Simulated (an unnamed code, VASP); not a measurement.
# Cross-check of TlBr between VASP and the unnamed code

Wanted: the spread between two codes on one cell, functional and k mesh. The cell is taken from a series of runs on this material, whose earlier steps may have relaxed, scaled, displaced or heated it; both programs get it as it stands.

Program: the unnamed code. Level of theory: plane waves, with VASP 6.6.1 beside it; LDA. Results are calculated unless marked as measured.

### Step 1. Set-up

The structure is cubic, space group Pm-3m (No. 221). Conventional cell: a = 3.842 Å, b = 3.842 Å, c = 3.842 Å, α = 90.00°, β = 90.00°, γ = 90.00°. Tl has 8 Br at 3.33 Å nearest. Br has 8 Tl at 3.33 Å nearest. Farther neighbours and most contacts between anions are not listed.

As a file:

```cif
data_structure
_symmetry_space_group_name_H-M 'Pm-3m'
_symmetry_Int_Tables_number 221
_cell_length_a 3.8416
_cell_length_b 3.8416
_cell_length_c 3.8416
_cell_angle_alpha 90.000
_cell_angle_beta 90.000
_cell_angle_gamma 90.000
_cell_volume 56.69
loop_
_atom_site_label
_atom_site_type_symbol
_atom_site_symmetry_multiplicity
_atom_site_Wyckoff_symbol
_atom_site_fract_x
_atom_site_fract_y
_atom_site_fract_z
_atom_site_occupancy
Tl1 Tl 1 a 0.00000 0.00000 0.00000 1
Br1 Br 1 b 0.50000 0.50000 0.50000 1
```

### Step 2. The unnamed code: relaxation of cell and atoms, LDA

The unnamed code runs on its default PAW (the set named soft_2) files.

The relaxed volume is the usual yardstick between codes: in a stiff, nearly cubic crystal its relative difference is about their pressure difference at one cell divided by the bulk modulus.

input.yaml

```yaml
crystal:
  lattice:
    - [3.8415936348, 0.0, 0.0]
    - [0.0, 3.8415936348, 0.0]
    - [0.0, 0.0, 3.8415936348]
  atoms:
    - { symbol: Tl, position: [0.0, 0.0, 0.0] }
    - { symbol: Br, position: [0.5, 0.5, 0.5] }
kpoints:
  mp_grid: { grid: [6, 6, 6] }
hamiltonian:
  xc: lda
scf:
  occupations: { method: gaussian, width: 0.02 }
output:
  forces: true
  stress: true
  eigenvalues: true
relax:
  adjacent_minimum: "off"
  f_tol: 0.005
  max_steps: 80
  cell: { stress_tol: 0.05 }
```

Started as:

```
$ dft run input.yaml --threads 4 --pin off --max-ram 7168MiB --backend cpu --events-out ev --progress --plain --runs-dir out
```

Numbers of over 12 decimals in the logs are rounded to 6 here.

Output:

```text
Engine: dft, aarch64-unknown-linux-gnu
Pseudopotentials: kind: paw
Pseudopotential: Tl, paw, valence charge 13, recommended cutoff 420 eV (normal), Tl.paw
Pseudopotential: Br, paw, valence charge 7, recommended cutoff 420 eV (normal), Br.paw
Functional definition: SPW92
  exchange = slater_x
  correlation = pw_c
Crystal: 2 atoms, lattice volume = 56.694 Å³
Basis set: ecut = 420 eV, 1141 PW (Γ)
Bands: 14, of which v1, the nominal top of the filled ones, is band 10 counted from 1 (9 counted from 0)
Symmetry: 48 space group operations
Space group: Pm-3m (ITA 221), of the structure as read, at distance tolerance 3.8e-5 Å
k-points: 20 of 216
Non-local potential: Tl, projectors of the file, l = 0: 2, l = 1: 2, l = 2: 2, l = 3: 1
Non-local potential: Br, projectors of the file, l = 0: 2, l = 1: 2, l = 2: 2
PAW form: soft (Blöchl's): semilocal exchange-correlation on the pseudo side does not see the compensation charge
PAW frozen core: Tl, regenerated for the run's functional, and the local potential with it (the file was generated under x = pbe(κ = 0.804, μ = 0.219515), c = pbe(β = 0.066725))
PAW frozen core: Br, regenerated for the run's functional, and the local potential with it (the file was generated under x = pbe(κ = 0.804, μ = 0.219515), c = pbe(β = 0.066725))
PAW one-centre angular grid: Tl, 590 points (default); XC on 64 Gauss nodes
PAW one-centre angular grid: Br, 110 points (default); XC on 64 Gauss nodes
Initial density: superposition of atomic densities (neutral atoms: chi_scale 0, normalization atom), corrected by the library's trained network
Initial wavefunctions: pseudopotential atomic-orbital guess
Functional: x = slater, c = lda
SCF iter   1: F=—  HF=-13841.930823 eV  |F-HF|=—  |Δ(HF+E_count)|=         —  Δρ=4.63e-3  dr2=1.17e-2  ethr=1.77e-3  ⟨swp⟩=6.5  Hψ=1623  notcnv=0
preconditioner: auto → none  [insulator: Δε(μ)=1.321 eV  Ē_g=13.132 eV  σ=0.020 eV  W_gap=1.00  n_scr=6 (ndim 8)  ℏωp=22.1 eV  f_vac=0.000  D(μ)=0.00/eV (n_scr^D=0)  ε∞_Penn≈3.8]
SCF iter   2: F=—  HF=-13841.925475 eV  |F-HF|=—  |Δ(HF+E_count)|=   5.35e-3  Δρ=1.79e-3  dr2=9.54e-4  ethr=5.86e-5  ⟨swp⟩=2.0  Hψ=718  notcnv=0
SCF iter   3: F=—  HF=-13841.925197 eV  |F-HF|=—  |Δ(HF+E_count)|=   2.78e-4  Δρ=5.44e-4  dr2=1.09e-4  ethr=4.77e-6  ⟨swp⟩=2.0  Hψ=480  notcnv=0
SCF iter   4: F=—  HF=-13841.925173 eV  |F-HF|=—  |Δ(HF+E_count)|=   2.42e-5  Δρ=8.03e-5  dr2=6.09e-6  ethr=5.44e-7  ⟨swp⟩=1.8  Hψ=321  notcnv=0
SCF iter   5: F=—  HF=-13841.925167 eV  |F-HF|=—  |Δ(HF+E_count)|=   5.18e-6  Δρ=2.76e-5  dr2=2.35e-7  ethr=3.04e-8  ⟨swp⟩=2.1  Hψ=476  notcnv=0
SCF iter   6: F=-13841.925167 eV  HF=-13841.925167 eV  |F-HF|=1.39e-8  |Δ(HF+E_count)|=   4.69e-8  Δρ=5.56e-6  dr2=1.75e-8  ethr=5.00e-10  ⟨swp⟩=6.0  Hψ=1421  notcnv=0
SCF 1 converged in 6 iterations: F = -13841.925167 eV  dr2 = 1.75e-8
  greatest PAW one-centre occupation: 0.966 electrons in one spin orbital (limit 2), on the Tl atom at site 0 (counted from 0), in its partial waves of l = 2
relax step   1: F+E_penalty+E_count = -13841.92516738 eV  Δ(F+E_penalty+E_count) = +0.000e0 eV  max|allowed force component| = 3.287e-30 eV/Å  Δτ_max = 0.0000 Å  P = -0.036 GPa  Ω = 56.694 Å³  (6 SCF iters, dr2 threshold 1.00e-7 eV, accepted)
Initial density: handed on by an earlier stage of this run
Initial wavefunctions: pseudopotential atomic-orbital guess (no wavefunctions were taken with the density)
iter 1 solved again at ethr=1.35e-7 eV; its pass at ethr=3.10e-3 eV (dr2=2.70e-5 eV) is discarded
SCF iter   1: F=—  HF=-13841.925166 eV  |F-HF|=—  |Δ(HF+E_count)|=         —  Δρ=5.86e-6  dr2=2.09e-8  ethr=1.35e-7  ⟨swp⟩=4.5  Hψ=2711  notcnv=0
preconditioner: auto → none  [insulator: Δε(μ)=1.369 eV  Ē_g=13.181 eV  σ=0.020 eV  W_gap=1.00  n_scr=6 (ndim 8)  ℏωp=22.1 eV  f_vac=0.000  D(μ)=0.00/eV (n_scr^D=0)  ε∞_Penn≈3.8]
SCF iter   2: F=—  HF=-13841.925167 eV  |F-HF|=—  |Δ(HF+E_count)|=   1.46e-6  Δρ=2.12e-6  dr2=8.86e-10  ethr=1.04e-10  ⟨swp⟩=2.9  Hψ=563  notcnv=0
SCF iter   3: F=—  HF=-13841.925167 eV  |F-HF|=—  |Δ(HF+E_count)|=  9.28e-11  Δρ=1.04e-6  dr2=2.00e-10  ethr=4.43e-12  ⟨swp⟩=2.5  Hψ=498  notcnv=0
SCF iter   4: F=-13841.925167 eV  HF=-13841.925167 eV  |F-HF|=5.46e-12  |Δ(HF+E_count)|=  7.46e-11  Δρ=5.12e-8  dr2=1.56e-12  ethr=1.00e-12  ⟨swp⟩=5.1  Hψ=1436  notcnv=0
SCF 2 converged in 4 iterations: F = -13841.925167 eV  dr2 = 1.56e-12
relax step   2: F+E_penalty+E_count = -13841.92516739 eV  Δ(F+E_penalty+E_count) = -7.514e-9 eV  max|allowed force component| = 4.865e-30 eV/Å  Δτ_max = 0.0000 Å  P = -0.036 GPa  Ω = 56.694 Å³  stress off target by 3.61e-2 GPa  SCF on the basis re-selected at this cell (its energy is not comparable with the rows above)  (4 SCF iters)
basis re-selected at this cell: Δ(F+E_penalty+E_count) = -7.514e-9 eV, ΔP = +0.000 GPa vs the last step (what re-selecting the basis moved, of the pressure what is left beyond the Pulay correction that the steps carried, after the strain that the cell walked since its last selection, with what the two solves' SCF thresholds leave and, on support functions, any second-order correction that the steps lacked; it is no m [...]
SCF converged after 4 iterations
Free energy (F): -13841.925167 eV
Harris-Foulkes:  -13841.925167 eV  (|F-HF|=5.46e-12)
Internal energy: -13841.925167 eV  (E = F + TS)
E sigma→0 (E₀):  -13841.925167 eV
Fermi energy:    7.021838 eV
--- Per-component energies (eV) ---
  E_band       = -24.681406
  E_kinetic    = 465.961434
  E_local      = -1150.755929  (includes V_loc(G=0)·N_el)
  E_nonlocal   = 393.856977
  E_hartree    = 399.274482
  E_xc         = -490.791709
  E_vxc        = -248.541067  (∫ρ·V_xc dr)
  E_paw        = -12026.759316  (= ΣΔE_a)
  E_vpaw       = -283.751815  (= ΣTr[D̂ρ^β])
  E_aug_tail   = 0.000032  (compensation charges beyond the density's cutoff)
  E_ewald      = -1432.776090
  E_core_change = 0.064950  (= ΣΔE_core)
  E_smearing   = -0.000000  (= −TS)
  E_closure    = -0.000000  (closes the sum)
  Σ components = -13841.925167   (vs F -13841.925167, Δ=0.00e0)
--- Forces (eV/Å), atoms counted from 1 ---
  atom   1  Tl     0.00000000    -0.00000000    -0.00000000
  atom   2  Br     0.00000000    -0.00000000    -0.00000000
  max |Σ_I F_I| component: 9.73e-30 eV/Å
--- Stress (GPa, compression-positive) ---
       -0.036111       0.000000       0.000000
        0.000000      -0.036111       0.000000
        0.000000       0.000000      -0.036111
  P = ⅓ Tr σ = -0.0361 GPa (-0.361 kbar)
--- Band table (eV; the first three rows and the last of 20) ---
  k-point 0: bands = [... 6 lower, 1.2541, 4.5455, 4.5455, 4.5455, 12.8993, 12.8993, 13.7823, 13.7823]
  k-point 1: bands = [... 6 lower, 0.9052, 4.6933, 4.6933, 4.7807, 11.4932, 13.0604, 13.2883, 13.2883]
  k-point 2: bands = [... 6 lower, 0.2741, 5.0178, 5.0178, 5.5003, 9.1631, 12.3453, 12.3453, 13.4837]
  k-point 19: bands = [... 6 lower, 3.4641, 3.8781, 3.8781, 3.8781, 7.8312, 7.8312, 7.8312, 19.5984]
--- Relaxed structure (1 steps of the walk, 1 accepted, 1 SCFs on fresh bases) ---
  F+E_penalty+E_count = -13841.92516739 eV   max|allowed force component| = 4.865e-30 eV/Å   (the final SCF, on the basis selected at the relaxed cell)
  cell:  # Å, volume = 56.6936 Å³
    - [3.8415936348, 0.0, 0.0]
    - [0.0, 3.8415936348, 0.0]
    - [0.0, 0.0, 3.8415936348]
  atoms:
    - { symbol: Tl, position: [0.0, 0.0, 0.0] }
    - { symbol: Br, position: [0.5, 0.5, 0.5] }
```

It took 0.72 s on 4 threads of Arm Neoverse V2, shared host; peak memory 0.3 GiB.

Reading the cycles: dr2 is the Hartree energy of the density residual (eV), the measure of convergence; HF is the Harris–Foulkes estimate of the energy, which meets the free energy F at convergence.

### Step 3. VASP: relaxation of cell and atoms, LDA

The same cell, functional (in two slightly different forms), mesh and smearing now go to VASP, with its own data sets.

Lines of VASP's logs that name or quote its potential files are left out.

INCAR

```
SYSTEM = TlBr
PREC = Accurate
ENCUT = 600
EDIFF = 1E-7
ISMEAR = 0
SIGMA = 0.02
LREAL = .FALSE.
LASPH = .TRUE.
NELM = 100
ALGO = Normal
ISIF = 3
LWAVE = .FALSE.
LCHARG = .FALSE.
IBRION = 2
NSW = 100
EDIFFG = -0.005
```

POSCAR

```
TlBr
1.0
    3.8415936348      0.0000000000      0.0000000000
    0.0000000000      3.8415936348      0.0000000000
    0.0000000000      0.0000000000      3.8415936348
Tl Br
1 1
Direct
    0.0000000000      0.0000000000      0.0000000000
    0.5000000000      0.5000000000      0.5000000000
```

KPOINTS

```
Automatic mesh
0
G
  6 6 6
  0 0 0
```

PAW data sets: Tl_d and Br (LDA family, release 64).

Started as:

```
$ mpirun -np 1 vasp_std > vasp.out
```

Output:

```text
[banner, memory and clock lines left out]
POSCAR found type information on POSCAR TlBr
 POSCAR found :  2 types and       2 ions
 LDA part: xc-table for (Slater(with rela. corr.)+CA(PZ))
 , standard interpolation
 POSCAR, INCAR and KPOINTS ok, starting setup
 FFT: planning ... GRIDC
 FFT: planning ... GRID_SOFT
 FFT: planning ... GRID
 WAVECAR not read
 entering main loop
N       E                     dE             d eps       ncg     rms          rms(c)
DAV:   1     0.109216165405E+03    0.10922E+03   -0.10719E+04   568   0.142E+03
DAV:   2    -0.220156449975E+01   -0.11142E+03   -0.10916E+03   680   0.271E+02
DAV:   3    -0.671896432000E+01   -0.45174E+01   -0.45110E+01   644   0.481E+01
DAV:   4    -0.674438799592E+01   -0.25424E-01   -0.25423E-01   650   0.441E+00
DAV:   5    -0.674462334086E+01   -0.23534E-03   -0.23534E-03   656   0.420E-01    0.354E+00
DAV:   6    -0.657557210859E+01    0.16905E+00   -0.30475E-01   616   0.337E+00    0.219E+00
DAV:   7    -0.655737425298E+01    0.18198E-01   -0.84996E-02   596   0.157E+00    0.102E+00
DAV:   8    -0.655568784807E+01    0.16864E-02   -0.10887E-02   578   0.766E-01    0.132E-01
DAV:   9    -0.655550313582E+01    0.18471E-03   -0.78628E-04   662   0.196E-01    0.450E-02
DAV:  10    -0.655552265663E+01   -0.19521E-04   -0.10283E-04   590   0.640E-02    0.133E-02
DAV:  11    -0.655551843430E+01    0.42223E-05   -0.22002E-05   572   0.341E-02    0.526E-03
DAV:  12    -0.655551859705E+01   -0.16275E-06   -0.13043E-06   608   0.814E-03    0.179E-03
DAV:  13    -0.655551858683E+01    0.10225E-07   -0.64384E-08   310   0.207E-03
   1 F= -.65555186E+01 E0= -.65555186E+01  d E =-.655552E+01
       N       E                     dE             d eps       ncg     rms          rms(c)
DAV:   1    -0.655574520880E+01   -0.22661E-03   -0.41449E-03   560   0.554E-01    0.839E-02
DAV:   2    -0.655555593764E+01    0.18927E-03   -0.38334E-04   560   0.160E-01    0.272E-02
DAV:   3    -0.655552882524E+01    0.27112E-04   -0.10146E-04   560   0.834E-02    0.205E-02
DAV:   4    -0.655552814365E+01    0.68159E-06   -0.22463E-06   560   0.120E-02    0.251E-03
DAV:   5    -0.655552806984E+01    0.73813E-07   -0.50909E-07   524   0.577E-03
   2 F= -.65555281E+01 E0= -.65555281E+01  d E =-.948301E-05
[... lines that VASP prints between these steps are left out, but for these:]
 reached required accuracy - stopping structural energy minimisation
```

From OUTCAR (step 3):

```text
 ion  position               nearest neighbor table
   1  0.000  0.000  0.000-   2 3.33   2 3.33   2 3.33   2 3.33   2 3.33   2 3.33   2 3.33   2 3.33

   2  0.500  0.500  0.500-   1 3.33   1 3.33   1 3.33   1 3.33   1 3.33   1 3.33   1 3.33   1 3.33

----------------------------------------------------------------------------------------

  volume of cell :      56.6936

  direct lattice vectors                    reciprocal lattice vectors
     3.841593635  0.000000000  0.000000000     0.260308636  0.000000000  0.000000000
     0.000000000  3.841593635  0.000000000     0.000000000  0.260308636  0.000000000
     0.000000000  0.000000000  3.841593635     0.000000000  0.000000000  0.260308636

 Following reciprocal coordinates:
            Coordinates               Weight
  0.000000  0.000000  0.000000      1.000000
  0.166667  0.000000  0.000000      6.000000
  0.333333  0.000000  0.000000      6.000000
  0.500000  0.000000  0.000000      3.000000
  0.166667  0.166667  0.000000     12.000000
  0.333333  0.166667  0.000000     24.000000
  0.500000  0.166667  0.000000     12.000000
  0.333333  0.333333  0.000000     12.000000
  0.500000  0.333333  0.000000     12.000000
  0.500000  0.500000  0.000000      3.000000
  0.166667  0.166667  0.166667      8.000000
  0.333333  0.166667  0.166667     24.000000
  0.500000  0.166667  0.166667     12.000000
  0.333333  0.333333  0.166667     24.000000
  0.500000  0.333333  0.166667     24.000000
  0.500000  0.500000  0.166667      6.000000
  0.333333  0.333333  0.333333      8.000000
  0.500000  0.333333  0.333333     12.000000
  0.500000  0.500000  0.333333      6.000000
  0.500000  0.500000  0.500000      1.000000
   k-points           NKPTS =     20   k-points in BZ     NKDIM =     20   number of bands    NBANDS=     14
   number of dos      NEDOS =    301   number of ions     NIONS =      2
   total plane-waves  NPLWV =  32768
   dimension x,y,z NGX =    32 NGY =   32 NGZ =   32
   dimension x,y,z NGXF=    64 NGYF=   64 NGZF=   64
[...]
band No.  band energies     occupation
      1     -10.6099      2.00000
      2      -6.8710      2.00000
      3      -6.7610      2.00000
      4      -6.7479      2.00000
      5      -6.7216      2.00000
      6      -6.6856      2.00000
      7      -2.6357      2.00000
      8       1.3292      2.00000
      9       2.3095      2.00000
     10       2.7750      2.00000
     11       5.8317      0.00000
     12       8.6254      0.00000
     13       9.3183      0.00000
     14      11.4337      0.00000

 k-point     8 :       0.3333    0.3333    0.0000
  band No.  band energies     occupation
      1     -10.5871      2.00000
      2      -6.8426      2.00000
      3      -6.7318      2.00000
      4      -6.7236      2.00000
      5      -6.7147      2.00000
      6      -6.6832      2.00000
      7      -2.0019      2.00000
      8       0.1057      2.00000
      9       2.1033      2.00000
     10       2.2861      2.00000
     11       6.8681      0.00000
     12       8.5493      0.00000
     13      10.0239      0.00000
     14      11.9187      0.00000

 k-point     9 :       0.5000    0.3333    0.0000
  band No.  band energies     occupation
      1     -10.5347      2.00000
      2      -6.8316      2.00000
      3      -6.7468      2.00000
      4      -6.7218      2.00000
      5      -6.6984      2.00000
      6      -6.6386      2.00000
      7      -1.8343      2.00000
      8       0.1406      2.00000
      9       1.1999      2.00000
     10       2.3468      2.00000
     11       7.3421      0.00000
     12       8.3196      0.00000
     13      10.2203      0.00000
     14      11.6415      0.00000

 k-point    10 :       0.5000    0.5000    0.0000
  band No.  band energies     occupation
      1     -10.4965      2.00000
      2      -6.8187      2.00000
      3      -6.7397      2.00000
      4      -6.7397      2.00000
      5      -6.6683      2.00000
      6      -6.5915      2.00000
      7      -0.6642      2.00000
      8      -0.3248      2.00000
      9      -0.3248      2.00000
     10       2.3660      2.00000
     11       8.2553      0.00000
     12       8.2553      0.00000
     13      10.8817      0.00000
     14      10.9717      0.00000

------------------------ aborting loop because EDIFF is reached ----------------------------------------

  FORCE on cell =-STRESS in cart. coord.  units (eV):
  Direction    XX          YY          ZZ          XY          YZ          ZX
  --------------------------------------------------------------------------------------
  augment    87.76295    87.76295    87.76295     0.00000     0.00000     0.00000
  -------------------------------------------------------------------------------------
  Total        0.0013715      0.0013715      0.0013715     -0.0000000     -0.0000000      0.0000000
  in kB        0.0387186      0.0387186      0.0387186     -0.0000000     -0.0000000      0.0000000
  external PRESSURE =       0.0387186 kB  Pullay stress =       0.0000000 kB

 VOLUME and BASIS-vectors are now :
 -----------------------------------------------------------------------------
  energy-cutoff  :      600.00
  volume of cell :       56.75
      direct lattice vectors                 reciprocal lattice vectors
     3.842972223  0.000000000 -0.000000000     0.260215256 -0.000000000  0.000000000
     0.000000000  3.842972223  0.000000000    -0.000000000  0.260215256 -0.000000000
    -0.000000000  0.000000000  3.842972223     0.000000000 -0.000000000  0.260215256

 POSITION                                       TOTAL-FORCE (eV/Angst)
 -----------------------------------------------------------------------------------
      0.00000      0.00000      0.00000        -0.000000     -0.000000      0.000000
      1.92149      1.92149      1.92149         0.000000      0.000000      0.000000
 -----------------------------------------------------------------------------------
    total drift:                                0.000000      0.000000     -0.000000

  FREE ENERGIE OF THE ION-ELECTRON SYSTEM (eV)
  ---------------------------------------------------
  free  energy   TOTEN  =        -6.5555280698 eV

  energy  without entropy=       -6.5555280698  energy(sigma->0) =       -6.55552807

 reached required accuracy - stopping structural energy minimisation

[... 10 further parts left out ...]
```

CONTCAR:

```
TlBr
   1.00000000000000
     3.8429722231307273    0.0000000000000000   -0.0000000000000000
     0.0000000000000000    3.8429722231307273    0.0000000000000000
    -0.0000000000000000    0.0000000000000000    3.8429722231307273
  Tl              Br
     1     1
Direct
     0.0000000000000000    0.0000000000000000    0.0000000000000000
     0.5000000000000000    0.5000000000000000    0.5000000000000000
```

### Step 4. Differences

Known differences besides the potentials themselves: the two LDA forms differ slightly; the cutoff is 420 eV in the unnamed code and 600 eV in VASP; VASP's log shows a relativistic correction to its local exchange, the unnamed code's none; the unnamed code adds a Pulay correction to the stress that steers its cell, VASP none. Total energies have different zeros and are not compared.

Both answers:

| quantity | unnamed code | VASP | difference |
| --- | --- | --- | --- |
| volume (Å³) | 56.69 | 56.75 | -0.11 % |
| edge a after relaxation, in the typed setting (Å) | 3.842 | 3.843 | -0.04 % |

### Step 5. Results

```
difference in volume (relaxation of cell and atoms, LDA) : -0.11 %
```

The difference in volume is -0.11 % (relaxation of cell and atoms, LDA), within the 1.2 % picked in this series as the mark of a large difference, as far as the stopping tolerances let one tell. How closely two codes agree says nothing of how well the functional describes the real material.

[Lines on the potential files, build, host, timing and source positions are cut from VASP's logs without a mark.]

[Logs are printed without paths, hosts, clocks, repeated set-up lines and the standing remarks that a program may print on its own settings, such as how far it seeks lower states.]

[Hosts, paths, dates, database ids (printed as entryN), source tags and the programs' standing remarks are cut or masked in the printed files.]

[VASP runs that did not converge can be left out without a line of their own.]
